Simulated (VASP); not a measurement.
# A vacancy on the Sn site in SnPHO3, part 17 of 17

How easily does a vacancy on the Sn site form in SnPHO3? The host is relaxed first, then a supercell is run with and without the defect. The start is a cell from a database of measured crystal structures.

VASP 6.6.1, plane waves and PAW; the level of theory is named at each step.

So far. Step 18 (Relax the defect, with spin, charge -2): The 3 first neighbours (O) lie 2.19 Å from the site on average (2.16 to 2.22) in the perfect crystal and 2.50 Å on average after the relaxation (+14.2 %, spread from 2.26 to 2.75 Å).

### 20. Defect, other settings

This step: PBEsol, spin-polarised, with small moments to start from; plane waves and PAW (Sn, P, O, H) (VASP 6.6.1).

The run is repeated with some settings moved, to see what they change.

This cell carries charge -2, set by NELECT and balanced by a uniform background.

File INCAR:

```
SYSTEM = Sn3P4H4O12
PREC = Normal
ENCUT = 400
EDIFF = 1E-05
NELM = 120
ISMEAR = 0
SIGMA = 0.02
LREAL = Auto
ALGO = Fast
GGA = PS
NELECT = 110
NBANDS = 91
ISPIN = 2
MAGMOM = 0 0 0 0 0 0 0 0.6 0 0.6 0 0 0 0.6 0 0 0.6 0 0 0 0 0 0
LORBIT = 11
LWAVE = .FALSE.
LCHARG = .FALSE.
NCORE = 4
LASPH = .TRUE.
ISYM = 0
```

File POSCAR:

```
Sn3P4H4O12
1.0
    3.5198677283     -6.0019108099     -0.0608272727
    3.5198677283      6.0019108099     -0.0608272727
   -4.9286754234      0.0000000000      8.0123231586
Sn P O H
3 4 12 4
Direct
    0.9586850938      0.2390358334      0.7609538556
    0.2668460568      0.9801401793      0.0407304718
    0.2086568635      0.8979473628      0.4830048750
    0.3691783499      0.6436300212      0.1959827023
    0.3466119461      0.6134642623      0.6879815002
    0.6554936354      0.3891497655      0.4704320501
    0.6204788074      0.3548156751      0.9353470275
    0.2174008040      0.6374501940      0.2868209220
    0.2160232395      0.6161727246      0.8000701247
    0.6091229466      0.2251375780      0.0456924616
    0.6429819684      0.2127752555      0.5445926996
    0.4687305200      0.8651501735      0.1580003838
    0.4276887697      0.8367777528      0.6511154187
    0.8980742071      0.5401400067      0.4658722539
    0.8441242327      0.4258367882      0.9024088102
    0.2345426369      0.3918585097      0.0389935926
    0.1997208370      0.3560873353      0.5432322909
    0.4172747687      0.2441072462      0.3005517242
    0.3688132764      0.2112680639      0.7797974300
    0.5918719815      0.6930674817      0.3072892443
    0.5864914124      0.6916292608      0.8002498263
    0.6877964668      0.5932582456      0.0372527607
    0.6446469492      0.5646352241      0.5799826038
```

File KPOINTS:

```
Automatic mesh
0
Gamma
2 2 2
0 0 0
```

PAW data sets: Sn, P, O and H (PBE family, release 64).

Command:

```sh
$ mpirun -np 4 vasp_std
```

What it wrote:

```text
[... set-up lines as in an earlier step ...]
 entering main loop
       N       E                     dE             d eps       ncg     rms          rms(c)
DAV:   1     0.554778497494E+03    0.55478E+03   -0.44964E+04  2912   0.875E+02
DAV:   2    -0.110786683112E+03   -0.66557E+03   -0.63435E+03  3653   0.234E+02
DAV:   3    -0.160027483490E+03   -0.49241E+02   -0.48662E+02  3608   0.653E+01
DAV:   4    -0.160644126738E+03   -0.61664E+00   -0.61505E+00  3584   0.785E+00
DAV:   5    -0.160653723838E+03   -0.95971E-02   -0.95931E-02  3592   0.916E-01BRMIX: very serious problems
 the old and the new charge density differ
 old charge density:   108.00000 new  110.00001
    0.411E+01
RMM:   6    -0.142577560437E+03    0.18076E+02   -0.47907E+01  3078   0.184E+01    0.178E+01
RMM:   7    -0.142291524095E+03    0.28604E+00   -0.31124E+00  3462   0.470E+00    0.899E+00
RMM:   8    -0.142076702944E+03    0.21482E+00   -0.70681E-01  3511   0.276E+00    0.149E+00
RMM:   9    -0.142090019628E+03   -0.13317E-01   -0.10655E-01  3635   0.955E-01    0.497E-01
RMM:  10    -0.142093703716E+03   -0.36841E-02   -0.41853E-02  3677   0.511E-01    0.372E-01
RMM:  11    -0.142097784301E+03   -0.40806E-02   -0.11442E-02  3426   0.274E-01    0.158E-01
RMM:  12    -0.142098271370E+03   -0.48707E-03   -0.26234E-03  3524   0.151E-01    0.699E-02
RMM:  13    -0.142098690554E+03   -0.41918E-03   -0.98947E-04  3519   0.912E-02    0.360E-02
RMM:  14    -0.142098762480E+03   -0.71926E-04   -0.26614E-04  3528   0.394E-02    0.203E-02
RMM:  15    -0.142098775948E+03   -0.13469E-04   -0.77276E-05  3322   0.199E-02    0.105E-02
RMM:  16    -0.142098787625E+03   -0.11677E-04   -0.18112E-05  2828   0.109E-02    0.375E-03
RMM:  17    -0.142098789035E+03   -0.14096E-05   -0.47372E-06  2558   0.525E-03
   1 F= -.14209879E+03 E0= -.14209879E+03  d E =-.130075E-16  mag=     0.0000
```

Elapsed: 47 s, on 4 MPI ranks of Intel Xeon 6975P-C (Granite Rapids), shared host; peak memory 0.76 GiB.

OUTCAR, selected parts (step 20):

```text
NELECT = 110

 ion  position               nearest neighbor table
   1  0.959  0.239  0.761-  15 2.18   9 2.18  16 2.33  11 2.44   5 3.11
   2  0.267  0.980  0.041-  10 2.12  12 2.14  18 2.17   9 2.69   7 3.21   4 3.32
   3  0.209  0.898  0.483-  13 2.17   8 2.25  14 2.29  11 2.48  19 2.53
   4  0.369  0.644  0.196-  20 1.42   8 1.52  16 1.54  12 1.54   2 3.32
   5  0.347  0.613  0.688-  21 1.43  17 1.49  13 1.55   9 1.57   1 3.11
   6  0.655  0.389  0.470-  23 1.42  14 1.51  18 1.54  11 1.55
   7  0.620  0.355  0.935-  22 1.42  19 1.52  15 1.54  10 1.54   2 3.21
   8  0.217  0.637  0.287-   4 1.52   3 2.25
   9  0.216  0.616  0.800-   5 1.57   1 2.18   2 2.69
  10  0.609  0.225  0.046-   7 1.54   2 2.12
  11  0.643  0.213  0.545-   6 1.55   1 2.44   3 2.48
  12  0.469  0.865  0.158-   4 1.54   2 2.14
  13  0.428  0.837  0.651-   5 1.55   3 2.17
  14  0.898  0.540  0.466-   6 1.51   3 2.29
  15  0.844  0.426  0.902-   7 1.54   1 2.18
  16  0.235  0.392  0.039-   4 1.54   1 2.33
  17  0.200  0.356  0.543-   5 1.49
  18  0.417  0.244  0.301-   6 1.54   2 2.17
  19  0.369  0.211  0.780-   7 1.52   3 2.53
  20  0.592  0.693  0.307-   4 1.42
  21  0.586  0.692  0.800-   5 1.43
  22  0.688  0.593  0.037-   7 1.42
  23  0.645  0.565  0.580-   6 1.42

 E-fermi :   1.4995

 spin component 1
 k-point     1 :       0.0000    0.0000    0.0000
  band No.  band energies     occupation
    ...
     51       0.1425      1.00000
     52       0.2969      1.00000
     53       0.6627      1.00000
     54       0.7041      1.00000
     55       1.1450      1.00000
     56       5.1774      0.00000
     57       5.2859      0.00000
     58       5.5252      0.00000
     59       6.2790      0.00000
     60       6.5952      0.00000
    ...

 k-point     2 :       0.5000    0.0000    0.0000
  band No.  band energies     occupation
    ...
     51       0.1562      1.00000
     52       0.2746      1.00000
     53       0.5427      1.00000
     54       1.0465      1.00000
     55       1.1727      1.00000
     56       5.3664      0.00000
     57       5.4596      0.00000
     58       5.7280      0.00000
     59       6.1967      0.00000
     60       6.4972      0.00000
    ...

  Total        7.1164995      7.4203619      7.4360484     -0.3338947     -0.3956642     -0.6973140
  in kB       34.0419198     35.4954520     35.5704887     -1.5971919     -1.8926675     -3.3356159
  external PRESSURE =      35.0359535 kB  Pullay stress =       0.0000000 kB

 POSITION                                       TOTAL-FORCE (eV/Angst)
 -----------------------------------------------------------------------------------
      0.46532     -4.31927      6.02415        -0.001799     -0.008725      0.010210
      4.18848      4.28113      0.25049         0.006099      0.001844      0.001966
      1.51453      4.13706      3.80268         0.003039      0.001093      0.001145
      2.59902      1.64723      1.50867         0.001572      0.009997     -0.002871
     -0.01150      1.60162      5.45393        -0.001342      0.012897      0.008908
      1.35840     -1.59857      3.70571        -0.013327     -0.009831     -0.002844
     -1.17711     -1.59449      7.43498        -0.021687     -0.000350      0.009648
      1.59532      2.52110      2.24610         0.003771     -0.008403      0.012727
     -1.01407      2.40166      6.35980         0.003689     -0.004971     -0.008963
      2.71128     -2.30465      0.31536         0.010344      0.005950     -0.004148
      0.32803     -2.58206      4.31140        -0.003242      0.004244     -0.004445
      3.91635      2.37928      1.18481         0.011950      0.009308      0.000094
      1.24162      2.45532      5.14003        -0.012279     -0.006187     -0.008010
      2.76619     -2.14829      3.64524         0.011062      0.005509      0.003581
      0.02241     -2.51052      7.15314         0.006440     -0.012580     -0.007137
      2.01266      0.94420      0.27433         0.006322      0.000080     -0.004698
     -0.72104      0.93850      4.31874        -0.010623     -0.007715      0.004891
      0.84666     -1.03934      2.36789        -0.000397      0.000012     -0.006030
     -1.80156     -0.94557      6.21270        -0.003015      0.004337     -0.003388
      3.00829      0.60737      2.38394         0.017208     -0.009636      0.003517
      0.55464      0.63103      6.33412        -0.005996     -0.002308      0.006768
      4.32554     -0.56741      0.22056         0.005825      0.000766     -0.003996
      1.39797     -0.48022      4.57345        -0.013613      0.014668     -0.006926
 -----------------------------------------------------------------------------------
    total drift:                                0.005460      0.013629     -0.007874

  FREE ENERGIE OF THE ION-ELECTRON SYSTEM (eV)
  ---------------------------------------------------
  free  energy   TOTEN  =      -142.0987890349 eV

  energy  without entropy=     -142.0987890349  energy(sigma->0) =     -142.09878903

 magnetization (x)
# of ion       s       p       d       tot
------------------------------------------
    1       -0.000   0.000  -0.000   0.000
    2       -0.000   0.000  -0.000  -0.000
    3        0.000  -0.000  -0.000  -0.000
    4       -0.000  -0.000   0.000  -0.000
    5       -0.000  -0.000   0.000  -0.000
    6       -0.000  -0.000   0.000  -0.000
    7       -0.000  -0.000   0.000  -0.000
    8        0.000   0.000   0.000   0.000
    9        0.000   0.000   0.000   0.000
   10        0.000   0.000   0.000   0.000
   11        0.000   0.000   0.000   0.000
   12        0.000  -0.000   0.000  -0.000
   13        0.000   0.000   0.000   0.000
   14        0.000   0.000   0.000   0.000
   15       -0.000  -0.000   0.000  -0.000
   16        0.000   0.000   0.000   0.000
   17        0.000   0.000   0.000   0.000
   18        0.000  -0.000   0.000  -0.000
   19        0.000   0.000   0.000   0.000
   20        0.000   0.000   0.000   0.000
   21        0.000   0.000   0.000   0.000
   22        0.000  -0.000   0.000   0.000
   23        0.000   0.000   0.000   0.000
--------------------------------------------------
tot          0.000   0.000  -0.000   0.000

[... 5 parts as in an earlier step ...]

[... 12 further parts left out ...]
```

Settings moved on purpose: SIGMA = 0.02. The run ended without an error; the comparison shows what it cost.

This is a single point on the relaxed geometry, 0.0 meV an atom from the last step of the relaxation.

### 21. Outcome

| Item | Value |
| --- | --- |
| formation energy at charge -2 | 2.991 eV |
| formation energy at charge -1 | 3.070 eV |
| formation energy at charge +1 | 4.601 eV |
| formation energy at charge +2 | 5.695 eV |
| gap of the perfect supercell, on its mesh | 3.38 eV |

What this shows: A vacancy on the Sn site costs 2.99 eV at charge -2, 3.07 eV at charge -1, 4.60 eV at charge +1 and 5.69 eV at charge +2 with the Fermi level at the valence-band top, with every exchanged atom at the energy of its element. At charge -1: The 3 first neighbours (O) lie 2.19 Å from the site on average (2.16 to 2.22) in the perfect crystal and 2.59 Å on average after the relaxation (+18.5 %, spread from 2.29 to 2.93 Å). At charge +2: The 3 first neighbours (O) lie 2.19 Å from the site on average (2.16 to 2.22) in the perfect crystal and 2.87 Å on average after the relaxation (+31.4 %, spread from 2.78 to 3.03 Å). At charge -2: The 3 first neighbours (O) lie 2.19 Å from the site on average (2.16 to 2.22) in the perfect crystal and 2.50 Å on average after the relaxation (+14.2 %, spread from 2.26 to 2.75 Å). Of the charge states run, -2 is the lowest across the whole gap. Semilocal functionals make the gap too small, so transition levels near the band edges are uncertain. At charge -1 the unpaired carrier holds well under 1 μB and is spread over several levels, so that state is not a localised one at this level and the charge correction does not strictly apply between it and its neighbours. Atoms lie up to 0.82 Å apart between the charge states, so they relaxed to different structures, or to copies of one under the host's symmetry, and each may be only a local minimum. Some energies are no lowest cost: at charge +2, where charge +1 with its carrier at the band edge would cost 1.1 eV less. There the relaxation ended in a higher structure or state than one already found. Where a line falls below zero the defect would form of itself and pin the Fermi level, or these elemental references lie outside the host's range of stability. The supercell of 24 atoms is small, so interactions between images remain. A relaxation stopped short of its threshold, at a residual force of 0.10 eV/Å, so the energy of that state, where it is used, is an upper bound.

[Lines on the potential files, build, host, timing and source positions are cut from VASP's logs without a mark.]

[Logs are printed without paths, hosts, clocks, repeated set-up lines and the standing remarks that a program may print on its own settings, such as how far it seeks lower states.]

[Hosts, paths, dates, database ids (printed as entryN), source tags and the programs' standing remarks are cut or masked in the printed files.]

[In band tables of VASP the shares of atoms and orbitals are scaled to a sum of 1 inside the atoms' spheres.]

[Runs that stopped without an error message from VASP are left out.]
